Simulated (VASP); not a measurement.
# CaHN (I4mm) in VASP: G0W0 quasiparticle levels with r2SCAN

Aim: the G0W0 quasiparticle levels of CaHN with r2SCAN.

Program: VASP 6.6.1. These are calculated values, not measurements. Logs are shortened: lines on timing, memory, paths and dates and some standing lists are left out, and cuts for length are marked.

## 1. The cell of the first run

Symmetry: I4mm, No. 107, tetragonal system. The conventional cell has a = 3.522 Å, b = 3.522 Å, c = 5.658 Å, α = 90.00°, β = 90.00°, γ = 90.00°. Within 3.0 Å of Ca (site symmetry 4mm) lie 5 N at 2.30 to 2.55 Å and 5 H at 2.33 to 2.54 Å. H (site symmetry 4mm) has 1 N at 1.03 Å within 1.4 Å. Within 1.4 Å of N (site symmetry 4mm) lie 1 H at 1.03 Å.

## 2. G0W0 quasiparticle levels, r2SCAN

POSCAR reads:

```
CaHN
1.0
   -1.7612453037      1.7612453037      2.8289453967
    1.7612453037     -1.7612453037      2.8289453967
    1.7612453037      1.7612453037     -2.8289453967
Ca H N
1 1 1
Direct
    0.0522506657      0.0522506657      0.0000000000
    0.6397575019      0.6397575019      0.0000000000
    0.4579928324      0.4579928324      0.0000000000
```

INCAR.step1 reads:

```
SYSTEM = CaHN
PREC = Accurate ; ENCUT = 500
EDIFF = 1E-8 ; ISMEAR = 0
SIGMA = 0.01 ; LREAL = .False.
LASPH = .True. ; NELM = 60
ALGO = Normal ; LWAVE = .True.
LCHARG = .False. ; METAGGA = R2SCAN
LMIXTAU = .True.
```

INCAR.step2 reads:

```
SYSTEM = CaHN
PREC = Accurate ; ENCUT = 500
EDIFF = 1E-8 ; ISMEAR = 0
SIGMA = 0.01 ; LREAL = .False.
LASPH = .True. ; NELM = 1
ALGO = Exact ; LWAVE = .True.
LCHARG = .False. ; METAGGA = R2SCAN
LMIXTAU = .True. ; NBANDS = 140
LOPTICS = .True. ; ISTART = 1
```

INCAR.step3 reads:

```
SYSTEM = CaHN
PREC = Accurate ; ENCUT = 500
EDIFF = 1E-8 ; ISMEAR = 0
SIGMA = 0.01 ; LREAL = .False.
LASPH = .True. ; ALGO = EVGW0
LWAVE = .False. ; LCHARG = .False.
METAGGA = R2SCAN ; LMIXTAU = .True.
NELMGW = 1 ; NBANDS = 140
ENCUTGW = 140.0 ; NOMEGA = 96
PRECFOCK = Fast ; ISTART = 1
NBANDSGW = 16 ; OMEGAMAX = 20
```

KPOINTS reads:

```
Automatic mesh
0
Gamma
  6 6 6
  0 0 0
```

Potentials or basis: VASP PAW PBE potentials, release 64 (Ca_sv_GW, H_GW, N_GW).

The run is started by

```
$ cat potpaw_PBE.64/Ca_sv_GW/POTCAR potpaw_PBE.64/H_GW/POTCAR potpaw_PBE.64/N_GW/POTCAR > POTCAR
$ cp INCAR.step1 INCAR
$ mpirun -np 1 vasp_std > vasp.out
$ cp INCAR.step2 INCAR
$ mpirun -np 1 vasp_std > vasp.out
$ cp INCAR.step3 INCAR
$ mpirun -np 1 vasp_std > vasp.out
```

OUTCAR:

```text
SYSTEM = CaHN
   PREC = Accurate
   ENCUT = 500
   EDIFF = 1E-8
   ISMEAR = 0
   LREAL = .False.
   LASPH = .True.
   METAGGA = R2SCAN
   NELMGW = 1
   ENCUTGW = 140.0
   PRECFOCK = Fast
   ISTART = 1

 ion  position               nearest neighbor table
   1  0.052  0.052  0.000-   3 2.30   2 2.33   3 2.55   3 2.55   3 2.55   3 2.55
   2  0.640  0.640  0.000-   3 1.03   1 2.33
   3  0.458  0.458  0.000-   2 1.03   1 2.30   1 2.55   1 2.55   1 2.55   1 2.55

  LATTYP: Found a body centered tetragonal cell.
 ALAT       =     3.5224906074
 C/A-ratio  =     1.6062188446

  Lattice vectors:

 A1 = (  -1.7612453037,   1.7612453037,   2.8289453967)
 A2 = (   1.7612453037,  -1.7612453037,   2.8289453967)
 A3 = (   1.7612453037,   1.7612453037,  -2.8289453967)

Analysis of symmetry for initial positions (statically):
=====================================================================
 Subroutine PRICEL returns:
 Original cell was already a primitive cell.

 Routine SETGRP: Setting up the symmetry group for a
 body centered tetragonal supercell.

 Subroutine GETGRP returns: Found  8 space group operations
 (whereof  8 operations were pure point group operations)
 out of a pool of 16 trial point group operations.

The static configuration has the point symmetry C_4v.

Analysis of symmetry for dynamics (positions and initial velocities):
=====================================================================
 Subroutine PRICEL returns:
 Original cell was already a primitive cell.

 Routine SETGRP: Setting up the symmetry group for a
 body centered tetragonal supercell.

 Subroutine GETGRP returns: Found  8 space group operations
 (whereof  8 operations were pure point group operations)
 out of a pool of 16 trial point group operations.

The dynamic configuration has the point symmetry C_4v.

 Subroutine INISYM returns: Found  8 space group operations
 (whereof  8 operations are pure point group operations),
 and found     1 'primitive' translations

----------------------------------------------------------------------------------------

                                     Primitive cell

  volume of cell :      35.1014

  direct lattice vectors                    reciprocal lattice vectors
    -1.761245304  1.761245304  2.828945397     0.000000000  0.283890040  0.176744309
     1.761245304 -1.761245304  2.828945397     0.283890040  0.000000000  0.176744309
     1.761245304  1.761245304 -2.828945397     0.283890040  0.283890040  0.000000000

  length of vectors
     3.769204438  3.769204438  3.769204438     0.334413077  0.334413077  0.401481145

  position of ions in fractional coordinates (direct lattice)
     0.052250666  0.052250666  0.000000000
     0.639757502  0.639757502  0.000000000
     0.457992832  0.457992832  0.000000000

  ion indices of the primitive-cell ions
   primitive index   ion index
                 1           1
                 2           2
                 3           3

----------------------------------------------------------------------------------------

 KPOINTS: Automatic mesh

Automatic generation of k-mesh.
 Grid dimensions read from file:
 generate k-points for:    6    6    6

 Generating k-lattice:

  Cartesian coordinates                     Fractional coordinates (reciprocal lattice)
     0.000000000  0.047315007  0.029457385     0.166666667  0.000000000 -0.000000000
     0.047315007  0.000000000  0.029457385     0.000000000  0.166666667 -0.000000000
     0.047315007  0.047315007  0.000000000     0.000000000  0.000000000  0.166666667

  Length of vectors
     0.055735513  0.055735513  0.066913524

  Shift w.r.t. Gamma in fractional coordinates (k-lattice)
     0.000000000  0.000000000  0.000000000

 Subroutine IBZKPT returns following result:
 ===========================================

 Found     30 irreducible k-points:

 Following reciprocal coordinates:
            Coordinates               Weight
  0.000000  0.000000  0.000000      1.000000
  0.166667  0.000000 -0.000000      8.000000
  0.333333  0.000000 -0.000000      8.000000
  0.500000  0.000000  0.000000      4.000000
  0.166667  0.166667 -0.000000      8.000000
  0.333333  0.166667 -0.000000     16.000000
[... 16 lines left out ...]
 -0.333333 -0.333333  0.166667      8.000000
 -0.166667 -0.333333  0.166667      8.000000
 [... further k-points ...]
   k-points           NKPTS =     30   k-points in BZ     NKDIM =    216   number of bands    NBANDS=    140
   number of dos      NEDOS =    301   number of ions     NIONS =      3
   total plane-waves  NPLWV =  21952
   dimension x,y,z NGX =    28 NGY =   28 NGZ =   28
   dimension x,y,z NGXF=    56 NGYF=   56 NGZF=   56
   ions per type =               1   1   1
   NGX,Y,Z   is equivalent  to a cutoff of  12.35, 12.35, 12.35 a.u.
   NGXF,Y,Z  is equivalent  to a cutoff of  24.70, 24.70, 24.70 a.u.
 SYSTEM =  CaHN
   PREC   = accura    normal or accurate (medium, high low for compatibility)
   ISTART =      1    job   : 0-new  1-cont  2-samecut
   ICHARG =      0    charge: 1-file 2-atom 10-const
   ISPIN  =      1    spin polarized calculation?
   LNONCOLLINEAR =      F non collinear calculations
   LSORBIT =      F    spin-orbit coupling
   LASPH  =      T    aspherical Exc in radial PAW
   ENCUT  =  500.0 eV  36.75 Ry    6.06 a.u.   6.87  6.87  6.87*2*pi/ulx,y,z
   NELM   =     60;   NELMIN=  2; NELMDL=  0     # of ELM steps
   EDIFF  = 0.1E-07   stopping-criterion for ELM
   LREAL  =      F    real-space projection
   EDIFFG = 0.1E-06   stopping-criterion for IOM
   NSW    =      0    number of steps for IOM
   IBRION =     -1    ionic relax: 0-MD 1-quasi-New 2-CG
   NFREE  =      0    steps in history (QN), initial steepest desc. (CG)
   ISIF   =      0    stress and relaxation
   ISYM   =      3    0-nonsym 1-usesym 2-fastsym
   POTIM  = 0.5000    time-step for ionic-motion
   TEBEG  =    0.0;   TEEND  =   0.0 temperature during run
   PSTRESS=    0.0 pullay stress
   NELECT =      16.0000    total number of electrons
   NUPDOWN=      -1.0000    fix difference up-down
   EMIN   =  10.00;   EMAX   =-10.00  energy-range for DOS
   EFERMI =   0.00;   METHOD = LEGACY
   ISMEAR =     0;   SIGMA  =   0.01  broadening in eV -4-tet -1-fermi 0-gaus
   EFERMI_NEDOS =   21; number of points for ismear=-14 and -15
   IALGO  =     38    algorithm
   IMIX   =      4    mixing-type and parameters
     AMIX     =   0.40;   BMIX     =  1.00
     AMIX_MAG =   1.60;   BMIX_MAG =  1.00
  volume/ion in A,a.u.               =      11.70        78.96
  Fermi-wavevector in a.u.,A,eV,Ry     =   1.259912  2.380888 21.597579  1.587377
  Thomas-Fermi vector in A             =   2.393448
   LORBIT       =      0    0 simple, 1 ext, 2 COOP (PROOUT), +10 PAW based schemes
   METAGGA = R2SCAN    functional components
   LHFCALC =     T    Hartree Fock is set to
   PRECFOCK=fast      Normal, Fast or Accurate (Low or Medium for compatibility)
   ENCUT4O =  -1.0   cutoff for four orbital integrals eV
   NKREDX  =     1    reduce k-point grid by
   NKREDY  =     1    reduce k-point grid by
   NKREDZ  =     1    reduce k-point grid by
   AEXX    =    1.0000 exact exchange contribution
   HFSCREEN=    0.0000 screening length (either q_TF or 0.3 A-1)
   HFSCREENC=   0.0000 screening length for correlation (either q_TF or 0.3 A-1)
   ENCUTFOCK=  -1.0 apply spherical cutoff to Coloumb kernel
   IVDW    =     0    specifies the selected vdW correction
   LEPSILON=     F    determine dielectric tensor
   LRPA    =     F    only Hartree local field effects (RPA)
   LRPAFORCE           =     F    calculate RPA forces
   ENCUTGW             = 140.0    cutoff for response function in eV
   ENCUTGWSOFT         = 112.0    soft cutoff for Coulomb kernel in GW response function in eV
   ENCUTLF             =  -1.0    cutoff for local field effects
   NELMGW              =     1    number of iterations in solving QP/BSE equation
   NELMHF              =     1    number of iterations in the inner HF iteration
   NKREDLFX            =     1    NKREDLFY  =   1   NKREDLFZ  =   1
 non-spin polarized calculation
 Gauss-broadening in eV      SIGMA  =   0.01
  energy-cutoff  :      500.00
  volume of cell :       35.10
 maximum number of plane-waves:       906
  NGX = 18; NGY = 18; NGZ = 18
   NGX = 13   NGY = 13   NGZ = 13
 maximum number of plane-waves:       142
 NGX is ok and might be reduce to    18

 QP shifts <psi_nk| G(iteration)W_0 |psi_nk>: iteration 1
 for sc-GW calculations column KS-energies equals QP-energies in previous step
 and V_xc(KS)=  KS-energies - (<T + V_ion + V_H > + <T+V_H+V_ion>^1  + <V_x>^1)

 k-point   1 :       0.0000    0.0000    0.0000
  band No.  KS-energies  QP-energies   sigma(KS)   V_xc(KS)     V^pw_x(r,r')   Z            occupation Imag(sigma)

      1     -36.2900     -36.8045     -23.1229     -22.2814     -34.4419       0.6114       2.0000       0.6320
      2     -16.4346     -18.1034     -22.9865     -20.7264     -27.9340       0.7384       2.0000       0.1600
      3     -16.2882     -17.9231     -23.0179     -20.7930     -28.0181       0.7348       2.0000       0.1400
      4     -16.2882     -17.9231     -23.0179     -20.7930     -28.0181       0.7348       2.0000       0.1400
      5     -10.7850     -11.4393     -18.2287     -17.2736     -25.5456       0.6851       2.0000       0.8725
      6       0.4534      -0.3180     -17.5665     -16.5407     -20.8894       0.7520       2.0000       0.0667
[... 8 lines left out ...]
     15      17.0681      17.0006      -6.5858      -6.5043      -1.9113       0.8282       0.0000      -0.4254
     16      19.9527      21.3036     -12.7029     -14.4767      -6.4889       0.7616       0.0000      -0.7795

 k-point   2 :       0.1667    0.0000   -0.0000
  band No.  KS-energies  QP-energies   sigma(KS)   V_xc(KS)     V^pw_x(r,r')   Z            occupation Imag(sigma)

      1     -36.2799     -36.7927     -23.1297     -22.2933     -34.4510       0.6131       2.0000       0.6334
      2     -16.5002     -18.1353     -22.8147     -20.5903     -27.8674       0.7351       2.0000       0.1934
      3     -16.3733     -17.9966     -22.9133     -20.6949     -27.9394       0.7317       2.0000       0.1538
      4     -16.2890     -17.9237     -23.0163     -20.7912     -28.0150       0.7347       2.0000       0.1378
      5     -10.5682     -11.2394     -18.5480     -17.5709     -25.7173       0.6868       2.0000       0.8324
      6       0.1451      -0.6572     -17.1616     -16.0905     -20.5049       0.7490       2.0000       0.0710
[... 8 lines left out ...]
     15      17.5985      18.1627      -8.6599      -9.3686      -3.5313       0.7961       0.0000      -0.4541
     16      19.1000      20.2478     -11.9555     -13.4229      -6.0876       0.7822       0.0000      -0.6247

 k-point   3 :       0.3333    0.0000   -0.0000
  band No.  KS-energies  QP-energies   sigma(KS)   V_xc(KS)     V^pw_x(r,r')   Z            occupation Imag(sigma)

      1     -36.2596     -36.7675     -23.1431     -22.3174     -34.4692       0.6151       2.0000       0.6362
      2     -16.7195     -18.2848     -22.3521     -20.2176     -27.6641       0.7334       2.0000       0.2741
      3     -16.4336     -18.0834     -22.9191     -20.6749     -27.8976       0.7352       2.0000       0.1519
      4     -16.2902     -17.9253     -23.0127     -20.7874     -28.0080       0.7348       2.0000       0.1332
      5     -10.1446     -10.8408     -19.1204     -18.1200     -26.0387       0.6959       2.0000       0.7667
      6      -0.4623      -1.3253     -16.4118     -15.2424     -19.8678       0.7380       2.0000       0.0877
[... 394 lines left out ...]
      1     -36.2529     -36.7590     -23.1471     -22.3262     -34.4745       0.6165       2.0000       0.6428
      2     -16.7038     -18.3345     -22.5232     -20.3101     -27.6954       0.7368       2.0000       0.2594
      3     -16.4022     -18.0314     -22.8723     -20.6365     -27.9087       0.7287       2.0000       0.1559
      4     -16.3998     -18.0182     -22.8624     -20.6478     -27.9078       0.7308       2.0000       0.1560
      5     -10.1976     -10.8716     -18.9955     -18.0242     -25.9627       0.6939       2.0000       0.7686
      6      -0.7835      -1.6937     -16.3521     -15.1189     -19.8933       0.7381       2.0000       0.0920
[... 8 lines left out ...]
     15      14.9348      15.9468     -11.0994     -12.3874      -6.1288       0.7857       0.0000      -0.2089
     16      17.5929      18.5361     -10.7123     -11.9431      -5.1861       0.7663       0.0000      -0.4562

 k-point  24 :      -0.1667   -0.3333    0.1667
  band No.  KS-energies  QP-energies   sigma(KS)   V_xc(KS)     V^pw_x(r,r')   Z            occupation Imag(sigma)

      1     -36.2654     -36.7742     -23.1385     -22.3114     -34.4636       0.6152       2.0000       0.6391
      2     -16.6573     -18.2802     -22.5668     -20.3637     -27.7280       0.7366       2.0000       0.2466
      3     -16.3849     -18.0115     -22.9040     -20.6779     -27.9273       0.7307       2.0000       0.1520
      4     -16.3184     -17.9506     -22.9789     -20.7509     -27.9882       0.7325       2.0000       0.1421
      5     -10.3299     -11.0047     -18.8530     -17.8761     -25.8809       0.6908       2.0000       0.7869
      6      -0.7060      -1.5922     -16.3480     -15.1494     -19.8424       0.7393       2.0000       0.0900
[... 8 lines left out ...]
     15      15.9718      16.8825     -11.1444     -12.3235      -6.0007       0.7723       0.0000      -0.2489
     16      17.8879      18.7464     -10.1745     -11.2649      -4.7497       0.7872       0.0000      -0.4847

 [... further k-points ...]
```

Wall time 33 min (1 thread of Intel Xeon 8259CL, shared host); peak memory 0.92 GiB.

What came out:

* Quasiparticle gap: 3.83 eV
* Least direct quasiparticle gap: 3.83 eV
* Band gap of the starting levels on the mesh: 2.77 eV
* Least direct gap of the starting levels on the mesh: 2.77 eV

Caveat: bands, screening cutoff and mesh are small and nothing is extrapolated, so the quasiparticle values aren't converged.
